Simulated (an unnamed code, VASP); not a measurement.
# Cross-check of WSeS between VASP and the unnamed code

Aim: how closely do two programs agree when they are given the same cell, functional and k mesh? Of the first pair: The structure shown is the start of the unnamed-code relaxation below; VASP solves that cell, so the two are compared at the walk's first step.

Calculated with the unnamed code; plane waves, with VASP 6.6.1 beside it; PBE.

### Step 1. Starting point

The cell holds 3 atoms: 1 W, 1 Se and 1 S. Its edges and angles: a = 3.295 Å, b = 3.295 Å, c = 30.277 Å, α = 90.0°, β = 90.0°, γ = 120.0°. As first built, before any earlier steps moved the atoms or strained the cell (in the runner's words): the S of the upper face replaced by Se in a single layer of WS2. Vacuum lies along c. The height across the vacuum is the one that the program set for its solve, not the one typed.

### Step 2. The unnamed code: relaxation, PBE

The unnamed code runs on its default PAW (the set named soft_2) files.

The two programs are compared at the cell with which this relaxation starts, whose forces are those of its first step.

The input, input.yaml:

```yaml
crystal:
  lattice:
    - [3.29540323, 0.0, 0.0]
    - [-1.64770161, 2.85390291, 0.0]
    - [0.0, 0.0, 19.125]
  atoms:
    - { symbol: W, position: [0.0, 0.0, 0.5] }
    - { symbol: Se, position: [0.33333333, 0.66666667, 0.58466425] }
    - { symbol: S, position: [0.33333333, 0.66666667, 0.41533575] }
  periodic: [true, true, false]
kpoints:
  mp_grid: { grid: [9, 9, 1] }
scf:
  occupations: { method: fermi_dirac, width: 0.05 }
hamiltonian:
  xc: pbe
  pseudopotentials: { kind: paw }
output:
  forces: true
  stress: true
relax:
  f_tol: 0.02
  max_steps: 50
  cell: {}
```

Launch:

```bash
$ dft run input.yaml --threads 4 --pin off --max-ram 8192MiB --backend cpu --events-out ev --progress --plain --runs-dir out
```

Numbers of over 12 decimals in the logs are rounded to 6 here.

The log of the run:

```text
Warning: crystal.periodic: the lattice vector that does not repeat stood 0.000° off the slab's normal, 19.125 Å along it as the deck builds it. The run solves the slab on a vector along the normal, 30.277 Å long, with every atom where it was (on the deck's vector they left 15.89 Å outside them, and the widest stretch free of ions among them is 1.62 Å). A fractional position that the run reports is one of the run's ce [...]
crystal.periodic: the lattice vector that does not repeat stood 0.000° off the slab's normal, 19.125 Å along it as the deck builds it. The run solves the slab on a vector along the normal, 30.277 Å long, with every atom where it was (on the deck's vector they left 15.89 Å outside them, and the widest stretch free of ions among them is 1.62 Å). A fractional position that the run reports is one of the run's cell, which [...]
Engine: dft, aarch64-unknown-linux-gnu
Pseudopotentials: kind: paw
Pseudopotential: W, paw, valence charge 14, recommended cutoff 420 eV (normal), W.paw
Pseudopotential: Se, paw, valence charge 16, recommended cutoff 420 eV (normal), Se.paw
Pseudopotential: S, paw, valence charge 6, recommended cutoff 420 eV (normal), S.paw
Functional definition: PBE
  parameter kappa = 0.804
  parameter beta = 0.066725
  exchange = pbe_x(kappa = kappa, mu = beta*pi^2/3)
  correlation = pbe_c(beta = beta)
Crystal: 3 atoms, lattice volume = 284.746 Å³
Basis set: ecut = 420 eV, 5693 PW (Γ), exchange–correlation on 48×48×432 points (8 copies of the dense FFT grid, shifted against one another)
Bands: 22, of which v1, the nominal top of the filled ones, is band 18 counted from 1 (17 counted from 0)
Symmetry: 6 space group operations
Space group: P3m1 (ITA 156), of the structure as read, at distance tolerance 6.6e-5 Å
k-points: 12 of 81 (time reversal used)
Non-local potential: W, projectors of the file, l = 0: 3, l = 1: 2, l = 2: 2, l = 3: 1
Non-local potential: Se, projectors of the file, l = 0: 2, l = 1: 2, l = 2: 3, l = 3: 1
Non-local potential: S, projectors of the file, l = 0: 2, l = 1: 2, l = 2: 2
PAW form: soft (Blöchl's): semilocal exchange-correlation on the pseudo side does not see the compensation charge
PAW one-centre angular grid: W, 590 points (default); XC on 64 Gauss nodes
PAW one-centre angular grid: Se, 590 points (default); XC on 64 Gauss nodes
PAW one-centre angular grid: S, 110 points (default); XC on 64 Gauss nodes
Initial density: superposition of atomic densities (neutral atoms: chi_scale 0, normalization atom), corrected by the library's trained network
Initial wavefunctions: pseudopotential atomic-orbital guess
Functional: x = pbe(κ = 0.804, μ = 0.219515), c = pbe(β = 0.066725)
SCF iter   1: F=—  HF=-16757.894185 eV  |F-HF|=—  |Δ(HF+E_count)|=         —  Δρ=2.70e-3  dr2=1.29e-1  ethr=1.77e-3  ⟨swp⟩=13.7  Hψ=2037  notcnv=0
[...]
SCF iter   2: F=—  HF=-16758.019432 eV  |F-HF|=—  |Δ(HF+E_count)|=   3.95e-4  Δρ=8.84e-4  dr2=1.76e-2  ethr=2.38e-5  ⟨swp⟩=2.8  Hψ=464  notcnv=0
SCF iter   3: F=—  HF=-16758.017993 eV  |F-HF|=—  |Δ(HF+E_count)|=   1.44e-3  Δρ=5.60e-4  dr2=1.16e-3  ethr=2.38e-5  ⟨swp⟩=2.8  Hψ=397  notcnv=0
SCF iter   4: F=—  HF=-16758.017913 eV  |F-HF|=—  |Δ(HF+E_count)|=   7.92e-5  Δρ=1.60e-4  dr2=6.26e-5  ethr=3.22e-6  ⟨swp⟩=3.0  Hψ=439  notcnv=0
SCF iter   5: F=—  HF=-16758.017914 eV  |F-HF|=—  |Δ(HF+E_count)|=   7.38e-7  Δρ=3.03e-5  dr2=3.00e-6  ethr=1.74e-7  ⟨swp⟩=3.2  Hψ=544  notcnv=0
SCF iter   6: F=—  HF=-16758.017915 eV  |F-HF|=—  |Δ(HF+E_count)|=   7.85e-7  Δρ=1.30e-5  dr2=1.11e-6  ethr=8.34e-9  ⟨swp⟩=3.3  Hψ=516  notcnv=0
SCF iter   7: F=—  HF=-16758.017915 eV  |F-HF|=—  |Δ(HF+E_count)|=   2.56e-8  Δρ=7.56e-6  dr2=4.57e-7  ethr=3.09e-9  ⟨swp⟩=2.9  Hψ=419  notcnv=0
SCF iter   8: F=-16758.017915 eV  HF=-16758.017915 eV  |F-HF|=3.67e-8  |Δ(HF+E_count)|=   1.36e-8  Δρ=3.07e-6  dr2=7.57e-8  ethr=8.33e-10  ⟨swp⟩=6.6  Hψ=1081  notcnv=0
SCF 3 converged in 8 iterations: F = -16758.017915 eV  dr2 = 7.57e-8
relax step   3: F+E_penalty+E_count = -16758.01791493 eV  Δ(F+E_penalty+E_count) = -4.994e-2 eV  max|allowed force component| = 8.776e-2 eV/Å  Δτ_max = 0.0387 Å  P = -0.349 N/m  Ω = 277.997 Å³  energy of the carried Pulay correction = +2.277e-4 eV  fix = [c, alpha, beta]  reactions: c -0.000 N/m  (8 SCF iters, dr2 threshold 3.00e-7 eV, accepted)
[...]
relax step   4: F+E_penalty+E_count = -16758.01835285 eV  Δ(F+E_penalty+E_count) = -4.379e-4 eV  max|allowed force component| = 4.495e-2 eV/Å  Δτ_max = 0.0063 Å  P = +0.073 N/m  Ω = 277.463 Å³  energy of the carried Pulay correction = +2.460e-4 eV  fix = [c, alpha, beta]  reactions: c +0.000 N/m  (6 SCF iters, dr2 threshold 3.00e-7 eV, accepted)
[...]
relax step   5: F+E_penalty+E_count = -16758.01846460 eV  Δ(F+E_penalty+E_count) = -1.118e-4 eV  max|allowed force component| = 4.925e-3 eV/Å  Δτ_max = 0.0030 Å  P = +0.028 N/m  Ω = 277.275 Å³  energy of the carried Pulay correction = +2.524e-4 eV  fix = [c, alpha, beta]  reactions: c +0.000 N/m  (6 SCF iters, dr2 threshold 1.26e-7 eV, accepted)
[...]
relax step   6: F+E_penalty+E_count = -16758.01820892 eV  Δ(F+E_penalty+E_count) = +2.557e-4 eV  max|allowed force component| = 4.785e-3 eV/Å  Δτ_max = 0.0000 Å  P = +0.028 N/m  Ω = 277.275 Å³  fix = [c, alpha, beta]  reactions: c +0.000 N/m  stress off target by 2.82e-2 N/m on what of the cell is left free  SCF on the basis re-selected at this cell (its energy is not comparable with the rows above)  (7 SCF iters)
basis re-selected at this cell: Δ(F+E_penalty+E_count) = +2.557e-4 eV, ΔP = +0.000 N/m vs the last step (what re-selecting the basis moved, of the pressure what is left beyond the Pulay correction that the steps carried, after the strain that the cell walked since its last selection, with what the two solves' SCF thresholds leave and, on support functions, any second-order correction that the steps lacked; it is no m [...]
SCF converged after 7 iterations
Free energy (F): -16758.018209 eV
Harris-Foulkes:  -16758.018209 eV  (|F-HF|=1.60e-10)
Internal energy: -16758.018209 eV  (E = F + TS)
E sigma→0 (E₀):  -16758.018209 eV
Fermi energy:    -4.570881 eV
--- Per-component energies (eV) ---
  E_band       = -1142.280898
  E_kinetic    = 676.324961
  E_local      = -81057.972925  (includes V_loc(G=0)·N_el)
  E_nonlocal   = -566.417824
  E_hartree    = 40071.074386
  E_xc         = -468.651087
  E_vxc        = -424.954453  (∫ρ·V_xc dr)
  E_paw        = -11074.240047  (= ΣΔE_a)
  E_vpaw       = 88.591428  (= ΣTr[D̂ρ^β])
  E_aug_tail   = -0.000670  (compensation charges beyond the density's cutoff)
  E_ewald      = 35661.864998
  E_smearing   = -0.000000  (= −TS)
  E_closure    = -0.000000  (closes the sum)
  Σ components = -16758.018209   (vs F -16758.018209, Δ=0.00e0)
--- Forces (eV/Å), atoms counted from 1 ---
  atom   1  W      0.00000000     0.00000000    -0.00353570
  atom   2  Se     0.00000000    -0.00000000    -0.00124926
  atom   3  S      0.00000000     0.00000000     0.00478457
  max |Σ_I F_I| component: 3.94e-7 eV/Å
--- 2D stress c σ (N/m, compression-positive) ---
        0.028190       0.000000       0.000000
        0.000000       0.028190       0.000000
        0.000000       0.000000       0.000000
  P = ½ c Tr σ = 0.0282 N/m
--- Relaxed structure (5 steps of the walk, 5 accepted, 1 SCFs on fresh bases) ---
  F+E_penalty+E_count = -16758.01820892 eV   max|allowed force component| = 4.785e-3 eV/Å   (the final SCF, on the basis selected at the relaxed cell)
  cell:  # Å, volume = 277.2754 Å³
    - [3.251885, -2.8486300366872195e-9, 0]
    - [-1.625943, 2.816215, 0]
    - [0, 0, 30.276815125]
  atoms:
    - { symbol: W, position: [-7.553424982797272e-17, -2.5431313850943746e-17, 0.313901] }
    - { symbol: Se, position: [0.333333, 0.666667, 0.370483] }
    - { symbol: S, position: [0.333333, 0.666667, 0.263124] }
```

Wall time 11 s (4 threads of Arm Neoverse V2, shared host); peak memory 0.56 GiB.

The column dr2 measures how far the density is from self-consistency, as an energy; F and HF (Harris–Foulkes) agree once it is small.

### Step 3. VASP: single point, PBE, start cell, pair 1

The same cell, functional, mesh and smearing now go to VASP, with its own data sets.

Lines of VASP's logs that name or quote its potential files are left out.

The input, INCAR:

```
SYSTEM = WSeS
PREC = Accurate
ENCUT = 520
EDIFF = 1E-06
NELM = 120
ISMEAR = -1
SIGMA = 0.05
LREAL = .FALSE.
ALGO = Normal
GGA = PE
NBANDS = 15
LASPH = .TRUE.
LORBIT = 11
LWAVE = .FALSE.
LCHARG = .FALSE.
ISIF = 2
LDIPOL = .TRUE.
IDIPOL = 3
DIPOL = 0.5 0.5 0.316
LVHAR = .TRUE.
GGA_COMPAT = .FALSE.
EFERMI = MIDGAP
NELMDL = -8
```

The input, POSCAR:

```
WSeS
1.0
    3.2954030000      0.0000000000      0.0000000000
   -1.6477020000      2.8539030000      0.0000000000
    0.0000000000      0.0000000000     30.2768150000
W Se S
1 1 1
Direct
    0.0000000000      0.0000000000      0.3158357311
    0.3333334345      0.6666666667      0.3693157289
    0.3333334345      0.6666666667      0.2623557333
```

The input, KPOINTS:

```
Automatic mesh
0
Gamma
9 9 1
0 0 0
```

The projector-augmented-wave data sets are W, Se and S (PBE family, release 64).

Launch:

```bash
$ mpirun -np 1 vasp_std
```

The log of the run:

```text
[banner, memory and clock lines left out]
running    1 mpi-ranks, on    1 nodes
 distrk:  each k-point on    1 cores,    1 groups
 distr:  one band on    1 cores,    1 groups

 POSCAR found type information on POSCAR W SeS
 POSCAR found :  3 types and       3 ions
 LDA part: xc-table for (Slater+PW92), standard interpolation
 POSCAR, INCAR and KPOINTS ok, starting setup
 FFT: planning ... GRIDC
 FFT: planning ... GRID_SOFT
 FFT: planning ... GRID
 WAVECAR not read
 entering main loop
       N       E                     dE             d eps       ncg     rms          rms(c)
DAV:   1     0.135563316346E+03    0.13556E+03   -0.54705E+03   360   0.831E+02
DAV:   2    -0.525930912867E+01   -0.14082E+03   -0.13134E+03   620   0.153E+02
DAV:   3    -0.235047006835E+02   -0.18245E+02   -0.18104E+02   500   0.703E+01
DAV:   4    -0.238750948283E+02   -0.37039E+00   -0.36924E+00   472   0.128E+01
DAV:   5    -0.238835651430E+02   -0.84703E-02   -0.84642E-02   502   0.180E+00
DAV:   6    -0.238838977753E+02   -0.33263E-03   -0.33262E-03   482   0.378E-01
DAV:   7    -0.238839114840E+02   -0.13709E-04   -0.13708E-04   501   0.704E-02
DAV:   8    -0.238839120382E+02   -0.55421E-06   -0.55455E-06   441   0.149E-02    0.229E+01
DAV:   9    -0.227743235399E+02    0.11096E+01   -0.33313E+00   560   0.137E+01    0.931E+00
DAV:  10    -0.226498753268E+02    0.12445E+00   -0.13191E+00   458   0.925E+00    0.565E+00
DAV:  11    -0.225381333750E+02    0.11174E+00   -0.19175E-01   472   0.398E+00    0.484E-01
DAV:  12    -0.225381810126E+02   -0.47638E-04   -0.32833E-02   514   0.124E+00    0.316E-01
DAV:  13    -0.225370266421E+02    0.11544E-02   -0.27193E-03   493   0.357E-01    0.150E-01
DAV:  14    -0.225368120620E+02    0.21458E-03   -0.30435E-04   493   0.114E-01    0.988E-02
[...]
DAV:  20    -0.225369494440E+02   -0.27211E-04   -0.99897E-07   457   0.470E-03    0.160E-03
DAV:  21    -0.225369719735E+02   -0.22529E-04   -0.62314E-07   429   0.278E-03    0.198E-03
DAV:  22    -0.225369852630E+02   -0.13290E-04   -0.30634E-07   426   0.177E-03    0.113E-03
DAV:  23    -0.225369935997E+02   -0.83367E-05   -0.20864E-07   369   0.186E-03    0.100E-03
DAV:  24    -0.225369971141E+02   -0.35144E-05   -0.15007E-07   384   0.120E-03    0.331E-04
DAV:  25    -0.225369989467E+02   -0.18326E-05   -0.31323E-08   376   0.575E-04    0.185E-04
DAV:  26    -0.225370006157E+02   -0.16690E-05   -0.32551E-08   383   0.512E-04    0.162E-04
DAV:  27    -0.225370011786E+02   -0.56295E-06   -0.10012E-08   383   0.297E-04
   1 F= -.22537001E+02 E0= -.22537001E+02  d E =-.197559E-07
```

(Part 1 of 2 ends here.)

[Lines on the potential files, build, host, timing and source positions are cut from VASP's logs without a mark.]

[Logs are printed without paths, hosts, clocks, repeated set-up lines and the standing remarks that a program may print on its own settings, such as how far it seeks lower states.]

[Hosts, paths, dates, database ids (printed as entryN), source tags and the programs' standing remarks are cut or masked in the printed files.]

[VASP runs that did not converge can be left out without a line of their own.]
